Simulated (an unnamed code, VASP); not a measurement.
## MnAs: VASP beside the unnamed code

Aim: how closely do two programs agree when they are given the same cell, functional and k mesh? The cell comes out of the VASP series on this material, whose earlier steps may have relaxed, scaled or displaced it; both programs get it as it stands.

Calculated with the unnamed code; plane waves, with VASP 6.6.1 beside it; relaxation of cell and atoms at PBEsol.

## 1. The structure

It takes space group P6_3/mmc (No. 194, hexagonal). The conventional cell has a = 3.586 Å, b = 3.586 Å, c = 5.352 Å, α = 90.00°, β = 90.00°, γ = 120.00°. Nearest to As lie 6 Mn at 2.46 Å. Mn has 6 As at 2.46 Å and 2 Mn at 2.68 Å nearest. Farther neighbours are not listed.

## 2. The unnamed code: relaxation of cell and atoms, PBEsol

The unnamed code runs on its default PAW (the set named soft_2) files.

The relaxed volume is the usual yardstick between codes: its relative difference is about their pressure difference at one cell divided by the bulk modulus.

input.yaml

```yaml
crystal:
  lattice:
    - [3.5855992892, 0.0, 0.0]
    - [-1.7927996446, 3.1052200722, 0.0]
    - [0.0, 0.0, 5.3523322145]
  atoms:
    - { symbol: As, position: [0.6666666667, 0.3333333333, 0.75] }
    - { symbol: As, position: [0.3333333333, 0.6666666667, 0.25] }
    - { symbol: Mn, position: [0.0, 0.0, 0.5], spin: 4.0 }
    - { symbol: Mn, position: [0.0, 0.0, 0.0], spin: 4.0 }
hamiltonian:
  xc: pbesol
  pseudopotentials: { kind: paw }
magnetization:
  spin_polarized: true
kpoints:
  mp_grid: { grid: [6, 6, 4] }
scf:
  occupations: { method: gaussian, width: 0.03 }
relax:
  f_tol: 0.01
  max_steps: 60
  cell: { stress_tol: 0.05 }
output:
  forces: true
  stress: true
```

Command:

```
> dft run input.yaml --threads 4 --pin off --max-ram 9216MiB --backend cpu --events-out ev --progress --plain --runs-dir out
```

Numbers of over 12 decimals in the logs are rounded to 6 here.

The log of the run:

```text
Engine: dft, aarch64-unknown-linux-gnu
Pseudopotentials: kind: paw
Pseudopotential: As, paw, valence charge 15, recommended cutoff 420 eV (normal), As.paw
Pseudopotential: Mn, paw, valence charge 15, recommended cutoff 420 eV (normal), Mn.paw
Functional definition: PBEsol
  exchange = pbesol_x
  correlation = pbesol_c
Crystal: 4 atoms, lattice volume = 59.593 Å³
Basis set: ecut = 420 eV, 1139 PW (Γ), exchange–correlation on 48×48×72 points (8 copies of the dense FFT grid, shifted against one another)
Bands: 41, of which v1, the nominal top of the filled ones, is band 30 counted from 1 (29 counted from 0)
Symmetry: 24 space group operations
Space group: P63/mmc (ITA 194), of the structure as read, at distance tolerance 3.9e-5 Å
Magnetic group: BNS 194.263 (UNI 1493), of the structure as read, at distance tolerance 3.9e-5 Å
k-points: 21 of 144
Non-local potential: As, projectors of the file, l = 0: 2, l = 1: 2, l = 2: 3, l = 3: 1
Non-local potential: Mn, projectors of the file, l = 0: 3, l = 1: 2, l = 2: 3, l = 3: 1
PAW form: soft (Blöchl's): semilocal exchange-correlation on the pseudo side does not see the compensation charge
PAW frozen core: As, regenerated for the run's functional, and the local potential with it (the file was generated under x = pbe(κ = 0.804, μ = 0.219515), c = pbe(β = 0.066725))
PAW frozen core: Mn, regenerated for the run's functional, and the local potential with it (the file was generated under x = pbe(κ = 0.804, μ = 0.219515), c = pbe(β = 0.066725))
PAW one-centre angular grid: As, 590 points (default); XC on 64 Gauss nodes
PAW one-centre angular grid: Mn, 590 points (default); XC on 64 Gauss nodes
Initial density: superposition of atomic densities (chi_scale 0.1, normalization cell)
Starting moments: Σ|m| = 8 μB on 2 of 4 sites
Initial wavefunctions: pseudopotential atomic-orbital guess
Functional: x = pbesol(κ = 0.804, μ = 0.123457), c = pbesol(β = 0.046)
iter 1 solved again at ethr=1.65e-3 eV; its pass at ethr=3.10e-3 eV (dr2=9.90e-1 eV) is discarded
SCF iter   1: F=—  HF=-17362.647721 eV  |F-HF|=—  |Δ(HF+E_count)|=         —  Δρ=4.70e-2 (↑4.70e-2 ↓2.49e-2)  dr2=9.96e-1  dr2_m=4.88e-1  M=6.474 μB ∫|m|=7.111 μB  β_m=0.30  ethr=1.65e-3  ⟨swp⟩=1.1  Hψ=8075  notcnv=0
Mixer restart at iter 1: flushing history
preconditioner: auto → Resta (q_TF=auto, 2.731 Å⁻¹)  ε∞=7.3  [insulator: Δε(μ)=0.056 eV  Ē_g=9.411 eV  σ=0.030 eV  W_gap=0.69  n_scr=22 (ndim 8)  ℏωp=23.6 eV  f_vac=0.000  D(μ)=3.52/eV (n_scr^D=34)  ε∞_Penn≈7.3]
spin=Collinear: Resta preconditioning applied to the charge; magnetization (m = ρ↑ − ρ↓) channel mixes plain (no charge-response kernel on spin).
SCF iter   2: F=—  HF=-17362.619947 eV  |F-HF|=—  |Δ(HF+E_count)|=   2.78e-2  Δρ=2.51e-2 (↑2.27e-2 ↓2.51e-2)  dr2=2.84e-1  dr2_m=2.38e-1  M=6.355 μB ∫|m|=7.050 μB  β_m=0.44  ethr=1.65e-3  ⟨swp⟩=2.5  Hψ=2386  notcnv=0
preconditioner: auto → Kerker (q_TF=auto, 2.731 Å⁻¹)  [metal: Δε(μ)=0.007 eV  Ē_g=9.283 eV  σ=0.030 eV  W_gap=0.13  n_scr=22 (ndim 8)  ℏωp=23.6 eV  f_vac=0.000  D(μ)=4.09/eV (n_scr^D=42)]
spin=Collinear: Kerker preconditioning applied to the charge; magnetization (m = ρ↑ − ρ↓) channel mixes plain (no charge-response kernel on spin).
SCF iter   3: F=—  HF=-17363.248299 eV  |F-HF|=—  |Δ(HF+E_count)|=         —  Δρ=5.56e-2 (↑5.56e-2 ↓3.90e-2)  dr2=2.57e-1  dr2_m=1.18e0  M=5.420 μB ∫|m|=5.971 μB  β_m=1.00  ethr=4.73e-4  ⟨swp⟩=2.1  Hψ=2348  notcnv=0  defer=100
Mixer restart at iter 3: flushing history
SCF iter   4: F=—  HF=-17364.455187 eV  |F-HF|=—  |Δ(HF+E_count)|=    1.21e0  Δρ=4.43e-2 (↑4.43e-2 ↓1.94e-2)  dr2=2.24e0  dr2_m=9.25e-2  M=5.611 μB ∫|m|=6.204 μB  β_m=0.44  ethr=8.33e-5  ⟨swp⟩=3.6  Hψ=3920  notcnv=0  defer=105
SCF iter   5: F=—  HF=-17364.468925 eV  |F-HF|=—  |Δ(HF+E_count)|=   1.37e-2  Δρ=1.70e-2 (↑1.12e-2 ↓1.70e-2)  dr2=1.96e-1  dr2_m=9.12e-2  M=5.171 μB ∫|m|=5.725 μB  β_m=0.45  ethr=8.33e-5  ⟨swp⟩=4.6  Hψ=4416  notcnv=0  defer=158
SCF iter   6: F=—  HF=-17364.472237 eV  |F-HF|=—  |Δ(HF+E_count)|=   3.31e-3  Δρ=1.29e-2 (↑7.46e-3 ↓1.29e-2)  dr2=1.38e-1  dr2_m=4.53e-2  M=5.129 μB ∫|m|=5.667 μB  β_m=0.41  ethr=8.33e-5  ⟨swp⟩=2.0  Hψ=2235  notcnv=0  defer=161
SCF iter   7: F=—  HF=-17364.445523 eV  |F-HF|=—  |Δ(HF+E_count)|=   2.67e-2  Δρ=4.39e-3 (↑4.39e-3 ↓2.30e-3)  dr2=1.47e-2  dr2_m=2.39e-3  M=5.123 μB ∫|m|=5.614 μB  β_m=0.66  ethr=8.33e-5  ⟨swp⟩=2.7  Hψ=2650  notcnv=0  defer=161
SCF iter   8: F=—  HF=-17364.441141 eV  |F-HF|=—  |Δ(HF+E_count)|=   4.38e-3  Δρ=1.34e-3 (↑1.34e-3 ↓1.05e-3)  dr2=2.95e-3  dr2_m=2.93e-4  M=5.125 μB ∫|m|=5.619 μB  β_m=0.75  ethr=2.45e-5  ⟨swp⟩=2.7  Hψ=3533  notcnv=0  defer=167
SCF iter   9: F=—  HF=-17364.441510 eV  |F-HF|=—  |Δ(HF+E_count)|=   3.70e-4  Δρ=8.86e-4 (↑6.97e-4 ↓8.86e-4)  dr2=3.05e-4  dr2_m=2.93e-4  M=5.125 μB ∫|m|=5.623 μB  β_m=0.87  ethr=4.92e-6  ⟨swp⟩=2.0  Hψ=2372  notcnv=0  defer=167
SCF iter  10: F=—  HF=-17364.441565 eV  |F-HF|=—  |Δ(HF+E_count)|=   5.43e-5  Δρ=1.67e-4 (↑1.25e-4 ↓1.67e-4)  dr2=4.98e-5  dr2_m=1.40e-6  M=5.125 μB ∫|m|=5.620 μB  β_m=0.79  ethr=5.08e-7  ⟨swp⟩=2.0  Hψ=2623  notcnv=0  defer=167
SCF iter  11: F=—  HF=-17364.441542 eV  |F-HF|=—  |Δ(HF+E_count)|=   2.22e-5  Δρ=1.97e-4 (↑1.97e-4 ↓1.14e-4)  dr2=1.10e-5  dr2_m=1.13e-5  M=5.125 μB ∫|m|=5.620 μB  β_m=0.88  ethr=8.30e-8  ⟨swp⟩=2.0  Hψ=2642  notcnv=0  defer=167
SCF iter  12: F=—  HF=-17364.441541 eV  |F-HF|=—  |Δ(HF+E_count)|=   1.67e-6  Δρ=1.18e-4 (↑7.23e-5 ↓1.18e-4)  dr2=2.19e-6  dr2_m=4.75e-6  M=5.125 μB ∫|m|=5.620 μB  β_m=0.94  ethr=1.83e-8  ⟨swp⟩=3.0  Hψ=3003  notcnv=0  defer=167
SCF iter  13: F=—  HF=-17364.441540 eV  |F-HF|=—  |Δ(HF+E_count)|=   3.66e-7  Δρ=2.10e-5 (↑1.50e-5 ↓2.10e-5)  dr2=8.09e-7  dr2_m=7.04e-9  M=5.125 μB ∫|m|=5.621 μB  β_m=0.97  ethr=3.64e-9  ⟨swp⟩=2.0  Hψ=2551  notcnv=0  defer=167
SCF iter  14: F=—  HF=-17364.441540 eV  |F-HF|=—  |Δ(HF+E_count)|=   1.19e-7  Δρ=2.76e-6 (↑2.76e-6 ↓1.48e-6)  dr2=1.01e-8  dr2_m=3.32e-10  M=5.125 μB ∫|m|=5.621 μB  β_m=0.99  ethr=1.35e-9  ⟨swp⟩=2.0  Hψ=2084  notcnv=0  defer=167
SCF iter  15: F=-17364.441540 eV  HF=-17364.441540 eV  |F-HF|=4.91e-10  |Δ(HF+E_count)|=  5.28e-10  Δρ=5.72e-7 (↑3.67e-7 ↓5.72e-7)  dr2=6.09e-10  dr2_m=1.07e-11  M=5.125 μB ∫|m|=5.621 μB  ethr=1.69e-11  ⟨swp⟩=2.0  Hψ=4611  notcnv=0
SCF 1 converged in 15 iterations: F = -17364.441540 eV  dr2 = 6.09e-10
  greatest PAW one-centre occupation: 1.002 electrons in one spin orbital (limit 2), on the Mn atom at site 3 (counted from 0), in its partial waves of l = 1
relax step   1: F+E_penalty+E_count = -17364.44154043 eV  Δ(F+E_penalty+E_count) = +0.000e0 eV  max|allowed force component| = 2.776e-17 eV/Å  Δτ_max = 0.0000 Å  P = -0.282 GPa  Ω = 59.593 Å³  (15 SCF iters, dr2 threshold 1.00e-7 eV, accepted)
[...]
relax step   2: F+E_penalty+E_count = -17364.44167764 eV  Δ(F+E_penalty+E_count) = -1.372e-4 eV  max|allowed force component| = 3.441e-17 eV/Å  Δτ_max = 0.0000 Å  P = -0.039 GPa  Ω = 59.498 Å³  energy of the carried Pulay correction = +2.170e-5 eV  (7 SCF iters, dr2 threshold 3.63e-7 eV, accepted)
[...]
relax step   3: F+E_penalty+E_count = -17364.44168380 eV  Δ(F+E_penalty+E_count) = -6.159e-6 eV  max|allowed force component| = 1.359e-17 eV/Å  Δτ_max = 0.0000 Å  P = +0.000 GPa  Ω = 59.483 Å³  energy of the carried Pulay correction = +2.525e-5 eV  (7 SCF iters, dr2 threshold 8.17e-9 eV, accepted)
[...]
relax step   4: F+E_penalty+E_count = -17364.44165815 eV  Δ(F+E_penalty+E_count) = +2.565e-5 eV  max|allowed force component| = 1.214e-17 eV/Å  Δτ_max = 0.0000 Å  P = +0.000 GPa  Ω = 59.483 Å³  stress off target by 6.92e-4 GPa  SCF on the basis re-selected at this cell (its energy is not comparable with the rows above)  (5 SCF iters)
basis re-selected at this cell: Δ(F+E_penalty+E_count) = +2.565e-5 eV, ΔP = -0.000 GPa vs the last step (what re-selecting the basis moved, of the pressure what is left beyond the Pulay correction that the steps carried, after the strain that the cell walked since its last selection, with what the two solves' SCF thresholds leave and, on support functions, any second-order correction that the steps lacked; it is no m [...]
SCF converged after 5 iterations
Magnetization: 5.1242 μB (32.5621 up, 27.4379 down)
Absolute magnetization: 5.6101 μB (∫|ρ↑−ρ↓|, with the PAW one-centre terms)
Spin contamination: 0.1364 ħ² per cell (⟨S²⟩ above its minimum at these occupations)
Per-site moments (μB) at R_I (Å): [(-0.074878, 1.016209), (-0.074878, 1.016209), (2.514680, 1.016209), (2.514680, 1.016209)]
Free energy (F): -17364.441658 eV
Harris-Foulkes:  -17364.441658 eV  (|F-HF|=3.64e-12)
Internal energy: -17364.441510 eV  (E = F + TS)
E sigma→0 (E₀):  -17364.441584 eV
Entropy (-TS):   -0.000148 eV (-0.037 meV/atom)
Fermi energy:    15.378355 eV
--- Per-component energies (eV) ---
  E_band       = -790.674310
  E_kinetic    = 824.296002
  E_local      = -6646.420578  (includes V_loc(G=0)·N_el)
  E_nonlocal   = -844.467389
  E_hartree    = 3235.337626
  E_xc         = -386.014721
  E_vxc        = -452.669368  (∫ρ·V_xc dr)
  E_paw        = -6132.211686  (= ΣΔE_a)
  E_vpaw       = -142.088218  (= ΣTr[D̂ρ^β])
  E_aug_tail   = -0.000001  (compensation charges beyond the density's cutoff)
  E_ewald      = -7417.232921
  E_core_change = 2.272158  (= ΣΔE_core)
  E_smearing   = -0.000148  (= −TS)
  E_closure    = 0.000000  (closes the sum)
  Σ components = -17364.441658   (vs F -17364.441658, Δ=0.00e0)
--- Forces (eV/Å), atoms counted from 1 ---
  atom   1  As    -0.00000000     0.00000000     0.00000000
  atom   2  As     0.00000000    -0.00000000    -0.00000000
  atom   3  Mn    -0.00000000     0.00000000     0.00000000
  atom   4  Mn     0.00000000     0.00000000     0.00000000
  max |Σ_I F_I| component: 3.47e-18 eV/Å
--- Stress (GPa, compression-positive) ---
        0.000692       0.000000       0.000000
        0.000000       0.000692       0.000000
        0.000000       0.000000      -0.000251
  P = ⅓ Tr σ = 0.0004 GPa (0.004 kbar)
--- Relaxed structure (3 steps of the walk, 3 accepted, 1 SCFs on fresh bases) ---
  F+E_penalty+E_count = -17364.44165815 eV   max|allowed force component| = 1.214e-17 eV/Å   (the final SCF, on the basis selected at the relaxed cell)
  cell:  # Å, volume = 59.4829 Å³
    - [3.584744, 0, 1.0704007635133477e-19]
    - [-1.792372, 3.104479, 0]
    - [1.5978195071239484e-19, 0, 5.344974]
  atoms:
    - { symbol: As, position: [0.666667, 0.333333, 0.750000] }
    - { symbol: As, position: [0.333333, 0.666667, 0.25] }
    - { symbol: Mn, position: [0, 0, 0.5] }
    - { symbol: Mn, position: [0, 0, 0] }
```

Wall time 6.3 s (4 threads of Arm Neoverse V2, shared host); peak memory 0.43 GiB; 23 s of CPU time.

(Part 1 of 2 ends here.)

[Lines on the potential files, build, host, timing and source positions are cut from VASP's logs without a mark.]

[Logs are printed without paths, hosts, clocks, repeated set-up lines and the standing remarks that a program may print on its own settings, such as how far it seeks lower states.]

[Hosts, paths, dates, database ids (printed as entryN), source tags and the programs' standing remarks are cut or masked in the printed files.]
